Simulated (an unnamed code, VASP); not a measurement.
## Zr (Zirconium) in two plane-wave programs

One calculation is typed for both programs; each brings its own data sets. How far apart do they land? The structure shown is the end of the unnamed-code relaxation below.

Program: the unnamed code. Level of theory: plane waves, with VASP 6.6.1 beside it; LDA. Results are calculated unless marked as measured.

## Step 1: The structure

The structure is hexagonal, space group P6_3/mmc (No. 194). The conventional cell has a = 3.206 Å, b = 3.206 Å, c = 5.006 Å, α = 90.00°, β = 90.00°, γ = 120.00°. Nearest to Zr lie 12 Zr at 3.11 to 3.21 Å.

## Step 2: unnamed code: relaxation, LDA

The unnamed code runs on its PAW soft_1 files.

This run makes the geometry at which the two programs are then compared.

input.yaml

```yaml
crystal:
  lattice:
    - [3.2058832077, 0.0, 0.0]
    - [-1.6029416039, 2.7763762995, 0.0]
    - [0.0, 0.0, 5.0474845519]
  atoms:
    - { symbol: Zr, position: [0.3333333333, 0.6666666667, 0.25] }
    - { symbol: Zr, position: [0.6666666667, 0.3333333333, 0.75] }
kpoints:
  mp_grid: { grid: [15, 15, 8] }
hamiltonian:
  xc: lda
  pseudopotentials: { kind: paw, paw: { folder: soft_1 }, xc_functional: pbe }
scf:
  occupations: { method: methfessel_paxton, width: 0.2 }
output:
  forces: true
  stress: true
  eigenvalues: true
relax:
  adjacent_minimum: "off"
  f_tol: 0.001
  max_steps: 60
  cell: { stress_tol: 0.01, fix: [a, b, gamma] }
```

Launch:

```
$ dft run input.yaml --threads 4 --pin off --max-ram 10240MiB --backend cpu --events-out ev --progress --plain --runs-dir out
```

Numbers of over 12 decimals in the logs are rounded to 6 here.

The program printed:

```text
Engine: dft, aarch64-unknown-linux-gnu
Pseudopotentials: kind: paw
Pseudopotential: Zr, paw, valence charge 12, recommended cutoff 420 eV (normal), soft_1/Zr.paw
Functional definition: SPW92
  exchange = slater_x
  correlation = pw_c
Crystal: 2 atoms, lattice volume = 44.926 Å³
Basis set: ecut = 420 eV, 881 PW (Γ)
Bands: 16, of which v1, the nominal top of the filled ones, is band 12 counted from 1 (11 counted from 0)
Symmetry: 24 space group operations
Space group: P63/mmc (ITA 194), of the structure as read, at distance tolerance 3.6e-5 Å
k-points: 135 of 1800
Non-local potential: Zr, projectors of the file, l = 0: 3, l = 1: 2, l = 2: 2, l = 3: 1
PAW form: soft (Blöchl's): semilocal exchange-correlation on the pseudo side does not see the compensation charge
PAW frozen core: Zr, regenerated for the run's functional, and the local potential with it (the file was generated under x = pbe(κ = 0.804, μ = 0.219515), c = pbe(β = 0.066725))
PAW one-centre angular grid: Zr, 590 points (default); XC on 64 Gauss nodes
Initial density: superposition of atomic densities (chi_scale 0.1, normalization cell)
Initial wavefunctions: pseudopotential atomic-orbital guess
Functional: x = slater, c = lda
SCF iter   1: F=—  HF=-8155.130735 eV  |F-HF|=—  |Δ(HF+E_count)|=         —  Δρ=2.88e-2  dr2=4.62e-1  ethr=3.10e-3  ⟨swp⟩=4.9  Hψ=9038  notcnv=0
preconditioner: auto → none  [metal: Δε(μ)=0.027 eV  Ē_g=3.349 eV  σ=0.200 eV  W_gap=0.12  n_scr=8 (ndim 8)  ℏωp=15.7 eV  f_vac=0.000  D(μ)=1.93/eV (n_scr^D=22)  sad-step TF]
SCF iter   2: F=—  HF=-8155.014931 eV  |F-HF|=—  |Δ(HF+E_count)|=   1.16e-1  S|Δr|=    0.00e0  Δρ=1.79e-2  dr2=1.74e-1  ethr=1.92e-3  ⟨swp⟩=1.2  Hψ=3279  notcnv=0
SCF iter   3: F=—  HF=-8154.951589 eV  |F-HF|=—  |Δ(HF+E_count)|=   6.33e-2  S|Δr|=    0.00e0  Δρ=1.24e-3  dr2=5.84e-4  ethr=7.25e-4  ⟨swp⟩=3.0  Hψ=4199  notcnv=0
SCF iter   4: F=—  HF=-8154.951451 eV  |F-HF|=—  |Δ(HF+E_count)|=   1.38e-4  S|Δr|=    0.00e0  Δρ=2.52e-4  dr2=7.93e-6  ethr=2.43e-6  ⟨swp⟩=2.0  Hψ=3783  notcnv=0
SCF iter   5: F=—  HF=-8154.951455 eV  |F-HF|=—  |Δ(HF+E_count)|=   3.74e-6  S|Δr|=    0.00e0  Δρ=3.68e-5  dr2=3.11e-7  ethr=3.30e-8  ⟨swp⟩=2.0  Hψ=3776  notcnv=0
SCF iter   6: F=-8154.951455 eV  HF=-8154.951455 eV  |F-HF|=6.90e-9  |Δ(HF+E_count)|=   4.90e-9  S|Δr|=    0.00e0  Δρ=6.08e-6  dr2=1.30e-8  ethr=4.17e-10  ⟨swp⟩=5.0  Hψ=9660  notcnv=0
SCF 1 converged in 6 iterations: F = -8154.951455 eV  dr2 = 1.30e-8
  greatest PAW one-centre occupation: 0.994 electrons in one spin orbital (limit 2), on the Zr atom at site 1 (counted from 0), in its partial waves of l = 0
relax step   1: F+E_penalty+E_count = -8154.95145465 eV  Δ(F+E_penalty+E_count) = +0.000e0 eV  max|allowed force component| = 9.252e-17 eV/Å  Δτ_max = 0.0000 Å  P = -2.796 GPa  Ω = 44.926 Å³  fix = [a, b, gamma]  reactions: a -3.460, b -3.460 GPa  (6 SCF iters, dr2 threshold 1.00e-7 eV, accepted)
[...]
relax step   2: F+E_penalty+E_count = -8154.95247559 eV  Δ(F+E_penalty+E_count) = -1.021e-3 eV  max|allowed force component| = 2.174e-16 eV/Å  Δτ_max = 0.0000 Å  P = -1.337 GPa  Ω = 44.317 Å³  energy of the carried Pulay correction = +2.669e-5 eV  fix = [a, b, gamma]  reactions: a -2.489, b -2.489 GPa  (3 SCF iters, dr2 threshold 2.00e-7 eV, accepted)
[...]
relax step   3: F+E_penalty+E_count = -8154.95318015 eV  Δ(F+E_penalty+E_count) = -7.046e-4 eV  max|allowed force component| = 1.388e-16 eV/Å  Δτ_max = 0.0000 Å  P = -1.928 GPa  Ω = 44.559 Å³  energy of the carried Pulay correction = +1.603e-5 eV  fix = [a, b, gamma]  reactions: a -2.884, b -2.884 GPa  (3 SCF iters, dr2 threshold 2.00e-7 eV, accepted)
[...]
relax step   4: F+E_penalty+E_count = -8154.95318058 eV  Δ(F+E_penalty+E_count) = -4.261e-7 eV  max|allowed force component| = 8.789e-17 eV/Å  Δτ_max = 0.0000 Å  P = -1.918 GPa  Ω = 44.555 Å³  energy of the carried Pulay correction = +1.622e-5 eV  fix = [a, b, gamma]  reactions: a -2.876, b -2.876 GPa  (3 SCF iters, dr2 threshold 7.65e-10 eV, accepted)
[...]
relax step   5: F+E_penalty+E_count = -8154.95316520 eV  Δ(F+E_penalty+E_count) = +1.538e-5 eV  max|allowed force component| = 8.789e-17 eV/Å  Δτ_max = 0.0000 Å  P = -1.918 GPa  Ω = 44.555 Å³  fix = [a, b, gamma]  reactions: a -2.877, b -2.877 GPa  stress off target by 6.48e-4 GPa on what of the cell is left free  SCF on the basis re-selected at this cell (its energy is not comparable with the rows above)  (5 SCF iters)
basis re-selected at this cell: Δ(F+E_penalty+E_count) = +1.538e-5 eV, ΔP = -0.000 GPa vs the last step (what re-selecting the basis moved, of the pressure what is left beyond the Pulay correction that the steps carried, after the strain that the cell walked since its last selection, with what the two solves' SCF thresholds leave and, on support functions, any second-order correction that the steps lacked; it is no m [...]
SCF converged after 5 iterations
Stability not checked: this state was not tested for a lower state beside it, because cold or Methfessel-Paxton smearing, or corrected tetrahedra, fill the levels in a way that the test cannot read (fill_not_monotonic; see scf.lower_state_search)
Free energy (F): -8154.953165 eV
Harris-Foulkes:  -8154.953165 eV  (|F-HF|=1.82e-12)
Internal energy: -8154.954216 eV  (E = F + TS)
E sigma→0 (E₀):  -8154.953428 eV
Entropy (-TS):   0.001051 eV (0.526 meV/atom)
Fermi energy:    14.462925 eV
--- Per-component energies (eV) ---
  E_band       = -181.027331
  E_kinetic    = 633.760830
  E_local      = -1176.941694  (includes V_loc(G=0)·N_el)
  E_nonlocal   = 158.860292
  E_hartree    = 381.548516
  E_xc         = -307.304290
  E_vxc        = -365.197860  (∫ρ·V_xc dr)
  E_paw        = -5717.858364  (= ΣΔE_a)
  E_vpaw       = -194.605883  (= ΣTr[D̂ρ^β])
  E_aug_tail   = -0.000049  (compensation charges beyond the density's cutoff)
  E_ewald      = -2127.760259
  E_core_change = 0.740800  (= ΣΔE_core)
  E_smearing   = 0.001051  (= −TS)
  E_closure    = 0.000000  (closes the sum)
  Σ components = -8154.953165   (vs F -8154.953165, Δ=0.00e0)
--- Forces (eV/Å), atoms counted from 1 ---
  atom   1  Zr     0.00000000     0.00000000    -0.00000000
  atom   2  Zr    -0.00000000    -0.00000000     0.00000000
  max |Σ_I F_I| component: 2.78e-17 eV/Å
--- Stress (GPa, compression-positive) ---
       -2.876696      -0.000000       0.000000
       -0.000000      -2.876696       0.000000
        0.000000       0.000000      -0.000648
  P = ⅓ Tr σ = -1.9180 GPa (-19.180 kbar)
--- Band table (eV; the first three rows and the last of 135) ---
  k-point 0: bands = [... 8 lower, 8.7122, 11.2724, 15.2280, 15.2280, 15.6105, 16.0113, 16.0113, 16.0222]
  k-point 1: bands = [... 8 lower, 8.8547, 11.2807, 15.1347, 15.1347, 15.4968, 15.7353, 15.8912, 15.8912]
  k-point 2: bands = [... 8 lower, 9.2606, 11.2515, 15.0062, 15.0062, 15.1221, 15.1962, 15.6125, 15.6125]
  k-point 134: bands = [... 8 lower, 12.8828, 12.8828, 13.1016, 13.1016, 14.4692, 14.4692, 16.5439, 16.5439]
--- Relaxed structure (4 steps of the walk, 4 accepted, 1 SCFs on fresh bases) ---
  F+E_penalty+E_count = -8154.95316520 eV   max|allowed force component| = 8.789e-17 eV/Å   (the final SCF, on the basis selected at the relaxed cell)
  cell:  # Å, volume = 44.5551 Å³
    - [3.205883, 2.88674846288037e-11, 0]
    - [-1.602942, 2.776376, 4.244712411696877e-19]
    - [0, 7.716936760165451e-19, 5.005780]
  atoms:
    - { symbol: Zr, position: [0.333333, 0.666667, 0.25] }
    - { symbol: Zr, position: [0.666667, 0.333333, 0.75] }
```

Wall time 6.7 s (4 threads of Arm Neoverse V1, shared host); peak memory 0.39 GiB.

In the SCF lines HF is the Harris–Foulkes energy and dr2 the Hartree energy of the density residual, in eV; the loop may stop once dr2 is under the threshold and the program's other checks hold. Hψ counts applications of the Hamiltonian.

## Step 3: VASP: single point, LDA, pair 1

The same cell, functional (in two slightly different forms), mesh and smearing now go to VASP, with its own data sets.

Lines of VASP's logs that name or quote its potential files are left out.

INCAR

```
SYSTEM = Zr
PREC = Accurate
ENCUT = 500
EDIFF = 1E-06
NELM = 120
ISMEAR = 1
SIGMA = 0.2
LREAL = .FALSE.
ALGO = Normal
GGA = PW92
NBANDS = 18
LASPH = .TRUE.
LORBIT = 11
LWAVE = .FALSE.
LCHARG = .FALSE.
ISIF = 2
GGA_COMPAT = .FALSE.
KPAR = 2
```

POSCAR

```
Zr
1.0
    3.2058832077      0.0000000000      0.0000000000
   -1.6029416039      2.7763762995      0.0000000000
    0.0000000000      0.0000000000      5.0057797597
Zr
2
Direct
    0.3333333334      0.6666666668      0.2500000000
    0.6666666668      0.3333333334      0.7500000000
```

KPOINTS

```
Automatic mesh
0
Gamma
15 15 8
0 0 0
```

PAW data sets: Zr_sv (LDA family, release 64).

Launch:

```
$ mpirun -np 2 vasp_std
```

The program printed:

```text
[banner, memory and clock lines left out]
running    2 mpi-ranks, on    1 nodes
 distrk:  each k-point on    1 cores,    2 groups
 distr:  one band on    1 cores,    1 groups

 POSCAR found type information on POSCAR Zr
 POSCAR found :  1 types and       2 ions
|                                                                             |
|               ----> ADVICE to this user running VASP <----                  |
|                                                                             |
|     You enforced a specific xc type in the INCAR file but a different       |
|     [... a line on the potential file left out ...]
|     I HOPE YOU KNOW WHAT YOU ARE DOING!                                     |
|                                                                             |

 LDA part: xc-table for (Slater(with rela. corr.)+PW92), standard interpolation
 POSCAR, INCAR and KPOINTS ok, starting setup
 FFT: planning ... GRIDC
 FFT: planning ... GRID_SOFT
 FFT: planning ... GRID
 WAVECAR not read
 entering main loop
       N       E                     dE             d eps       ncg     rms          rms(c)
DAV:   1     0.210209372626E+03    0.21021E+03   -0.13206E+04  4860   0.129E+03
DAV:   2    -0.369265484163E+01   -0.21390E+03   -0.21058E+03  5698   0.380E+02
DAV:   3    -0.188899392884E+02   -0.15197E+02   -0.15058E+02  8768   0.735E+01
DAV:   4    -0.192635656862E+02   -0.37363E+00   -0.37327E+00  5702   0.119E+01
DAV:   5    -0.192747024134E+02   -0.11137E-01   -0.11132E-01  7260   0.144E+00    0.156E+01
DAV:   6    -0.186653963299E+02    0.60931E+00   -0.91746E-01  5254   0.738E+00    0.628E+00
DAV:   7    -0.185445595801E+02    0.12084E+00   -0.58777E-01  7114   0.500E+00    0.108E+00
DAV:   8    -0.185468825759E+02   -0.23230E-02   -0.32211E-02  6374   0.147E+00    0.266E-01
DAV:   9    -0.185471467530E+02   -0.26418E-03   -0.13675E-03  6320   0.341E-01    0.291E-02
DAV:  10    -0.185471333800E+02    0.13373E-04   -0.43120E-05  7094   0.406E-02    0.234E-02
DAV:  11    -0.185471343629E+02   -0.98292E-06   -0.81264E-06  5346   0.334E-02
   1 F= -.18547134E+02 E0= -.18547470E+02  d E =0.100644E-02
```

OUTCAR, selected parts (step 3):

```text
ion  position               nearest neighbor table
   1  0.333  0.667  0.250-   2 3.11   2 3.11   2 3.11   2 3.11   2 3.11   2 3.11
   2  0.667  0.333  0.750-   1 3.11   1 3.11   1 3.11   1 3.11   1 3.11   1 3.11

  LATTYP: Found a hexagonal cell.
 ALAT       =     3.2058832077
 C/A-ratio  =     1.5614354720

 Subroutine GETGRP returns: Found 24 space group operations
 (whereof 12 operations were pure point group operations)

The static configuration has the point symmetry D_3d.
 The point group associated with its full space group is D_6h.

 Found    135 irreducible k-points:

   k-points           NKPTS =    135   k-points in BZ     NKDIM =    135   number of bands    NBANDS=     18

   dimension x,y,z NGX =    24 NGY =   24 NGZ =   40
   dimension x,y,z NGXF=    48 NGYF=   48 NGZF=   80

   ENCUT  =  500.0 eV  36.75 Ry    6.06 a.u.   5.85  5.85  9.13*2*pi/ulx,y,z

   NELECT =      24.0000    total number of electrons

 k-points in reciprocal lattice and weights: Automatic mesh
   0.00000000  0.00000000  0.00000000       0.001
   0.06666667  0.00000000  0.00000000       0.003
   0.13333333 -0.00000000  0.00000000       0.003
   0.20000000  0.00000000  0.00000000       0.003
   0.26666667 -0.00000000  0.00000000       0.003
   0.33333333 -0.00000000  0.00000000       0.003
   0.40000000  0.00000000  0.00000000       0.003
   0.46666667  0.00000000  0.00000000       0.003
   0.06666667  0.06666667  0.00000000       0.003
[...]
0.33333333  0.26666667  0.50000000       0.007
   0.33333333  0.33333333  0.50000000       0.001

 average (electrostatic) potential at core
       1 -73.8721       2 -73.8721

 E-fermi :   9.3269

 k-point     1 :       0.0000    0.0000    0.0000
  band No.  band energies     occupation
    ...
      6     -16.7919      2.00000
      7     -16.7919      2.00000
      8     -16.7650      2.00000
      9       3.5966      2.00000
     10       6.1406      2.00000
     11      10.0885     -0.00000
     12      10.0885     -0.00000
     13      10.4699     -0.00000
     14      10.8710     -0.00000
     15      10.8710     -0.00000
    ...

 k-point     2 :       0.0667    0.0000    0.0000
  band No.  band energies     occupation
    ...
      6     -16.8269      2.00000
      7     -16.7957      2.00000
      8     -16.7726      2.00000
      9       3.7270      2.00000
     10       6.2575      2.00000
     11       9.7725     -0.00716
     12      10.2086     -0.00000
     13      10.5614     -0.00000
     14      10.7081     -0.00000
     15      10.7727     -0.00000
    ...

 k-point     3 :       0.1333   -0.0000    0.0000
  band No.  band energies     occupation
    ...
      7     -16.8073      2.00000
      8     -16.7957      2.00000
      9       4.1015      2.00000
     10       6.5748      2.00000
     11       9.2768      1.40964
     12       9.7977     -0.00434
     13      10.4711     -0.00000
     14      10.5636     -0.00000
     15      10.9147     -0.00000
     16      11.0227     -0.00000
    ...

  Total       -0.7993320     -0.7993320      0.0107865      0.0000000     -0.0000000     -0.0000000
  in kB      -28.7435253    -28.7435253      0.3878764      0.0000000     -0.0000000     -0.0000000
  external PRESSURE =     -19.0330581 kB  Pullay stress =       0.0000000 kB

  energy-cutoff  :      500.00
  volume of cell :       44.56
      direct lattice vectors                 reciprocal lattice vectors
     3.205883208  0.000000000  0.000000000     0.311926522  0.180090862  0.000000000
    -1.602941604  2.776376299  0.000000000     0.000000000  0.360181723  0.000000000
     0.000000000  0.000000000  5.005779760     0.000000000  0.000000000  0.199769077

 POSITION                                       TOTAL-FORCE (eV/Angst)
 -----------------------------------------------------------------------------------
     -0.00000      1.85092      1.25144        -0.000000      0.000000      0.000000
      1.60294      0.92546      3.75433         0.000000     -0.000000      0.000000
 -----------------------------------------------------------------------------------
    total drift:                               -0.000000     -0.000000      0.000000

  FREE ENERGIE OF THE ION-ELECTRON SYSTEM (eV)
  ---------------------------------------------------
  free  energy   TOTEN  =       -18.5471343629 eV

  energy  without entropy=      -18.5481408036  energy(sigma->0) =      -18.54746984

 total charge
# of ion       s       p       d       tot
------------------------------------------
    1        2.245   5.959   1.693   9.897
    2        2.245   5.959   1.693   9.897
--------------------------------------------------
tot          4.491  11.918   3.386  19.795

[... 3 further parts left out ...]
```

The run ends at a pressure of -1.90 GPa.

## Step 4: Comparison

Known differences besides the potentials themselves: the cutoff is 420 eV in the unnamed code and 500 eV in VASP; VASP's log shows a relativistic correction to its local exchange, the unnamed code's none; the unnamed code's pressure holds a Pulay correction, VASP's none. Total energies have different zeros and are not compared.

The two programs side by side:

| quantity | unnamed code | VASP | difference |
| --- | --- | --- | --- |
| pressure (GPa) | -1.92 | -1.90 | -0.01 |

## Step 5: unnamed code: relaxation, LDA

This run makes the geometry at which the two programs are then compared. The cell compared in this pair holds 43.10 Å³, against 44.56 Å³ for the pair before.

The structure compared here is the end of the unnamed-code relaxation.

input.yaml, the sections that differ from step 2:

```yaml
crystal:
  lattice:
    - [3.1787446349, 0.0, 0.0]
    - [-1.5893723175, 2.752873606, 0.0]
    - [0.0, 0.0, 4.8883044412]
  atoms:
    - { symbol: Zr, position: [0.3333334585, 0.6666665415, 0.25] }
    - { symbol: Zr, position: [0.6666665415, 0.3333334585, 0.75] }
relax:
  adjacent_minimum: "off"
  f_tol: 0.001
  max_steps: 60
  cell: { stress_tol: 0.01, fix: [c, angles] }
# kpoints, hamiltonian, scf, output: as in step 2
```

Launch:

```
$ dft run input.yaml --threads 4 --pin off --max-ram 10240MiB --backend cpu --events-out ev --progress --plain --runs-dir out
```

The program printed:

```text
[...]
k-point 319: bands = [... 8 lower, 11.9226, 11.9226, 13.9083, 13.9083, 16.8947, 16.8947, 17.1650, 17.1650]
--- Relaxed structure (3 steps of the walk, 3 accepted, 1 SCFs on fresh bases) ---
[...]
cell:  # Å, volume = 43.0986 Å³
    - [3.190708, 2.8976094375528738e-11, 0]
    - [-1.595354, 2.763235, 0]
    - [0, 0, 4.8883044412]
  atoms:
    - { symbol: Zr, position: [0.333333, 0.666667, 0.25] }
    - { symbol: Zr, position: [0.666667, 0.333333, 0.750000] }
[key lines of the parts left out:]
SCF converged after 5 iterations
Free energy (F): -8154.940440 eV
Fermi energy:    15.032235 eV
P = ⅓ Tr σ = 1.7322 GPa (17.322 kbar)
```

Elapsed: 11 s, on 4 threads of Arm Neoverse V1, shared host; peak memory 0.49 GiB.

## Step 6: VASP: single point, LDA, pair 2

The same cell, functional (in two slightly different forms), mesh and smearing now go to VASP, with its own data sets.

INCAR is that of step 3.

POSCAR

```
Zr
1.0
    3.1907084218      0.0000000000      0.0000000000
   -1.5953542109      2.7632345493      0.0000000000
    0.0000000000      0.0000000000      4.8883044412
Zr
2
Direct
    0.3333331681      0.6666665015      0.2500000000
    0.6666665015      0.3333331681      0.7500000000
```

KPOINTS is that of step 3.

Launch:

```
$ mpirun -np 2 vasp_std
```

The program printed:

```text
[banner, memory and clock lines left out]
running    2 mpi-ranks, on    1 nodes
[...]
[... a notice as in an earlier step ...]

 LDA part: xc-table for (Slater(with rela. corr.)+PW92), standard interpolation
 POSCAR, INCAR and KPOINTS ok, starting setup
[...]
entering main loop
       N       E                     dE             d eps       ncg     rms          rms(c)
DAV:   1     0.211927237514E+03    0.21193E+03   -0.13263E+04  4860   0.130E+03
DAV:   2    -0.363935373318E+01   -0.21557E+03   -0.21197E+03  5764   0.382E+02
DAV:   3    -0.188318590886E+02   -0.15193E+02   -0.15056E+02  8690   0.741E+01
DAV:   4    -0.192059102678E+02   -0.37405E+00   -0.37324E+00  5690   0.117E+01
[...]
DAV:   9    -0.185339190967E+02   -0.21184E-03   -0.11789E-03  6308   0.322E-01    0.318E-02
DAV:  10    -0.185339032995E+02    0.15797E-04   -0.36620E-05  6882   0.426E-02    0.239E-02
DAV:  11    -0.185339037896E+02   -0.49013E-06   -0.88842E-06  5374   0.351E-02
   1 F= -.18533904E+02 E0= -.18534189E+02  d E =0.855920E-03
```

(Part 1 of 2 ends here.)

[Lines on the potential files, build, host, timing and source positions are cut from VASP's logs without a mark.]

[Logs are printed without paths, hosts, clocks, repeated set-up lines and the standing remarks that a program may print on its own settings, such as how far it seeks lower states.]

[Hosts, paths, dates, database ids (printed as entryN), source tags and the programs' standing remarks are cut or masked in the printed files.]

[VASP runs that did not converge can be left out without a line of their own.]
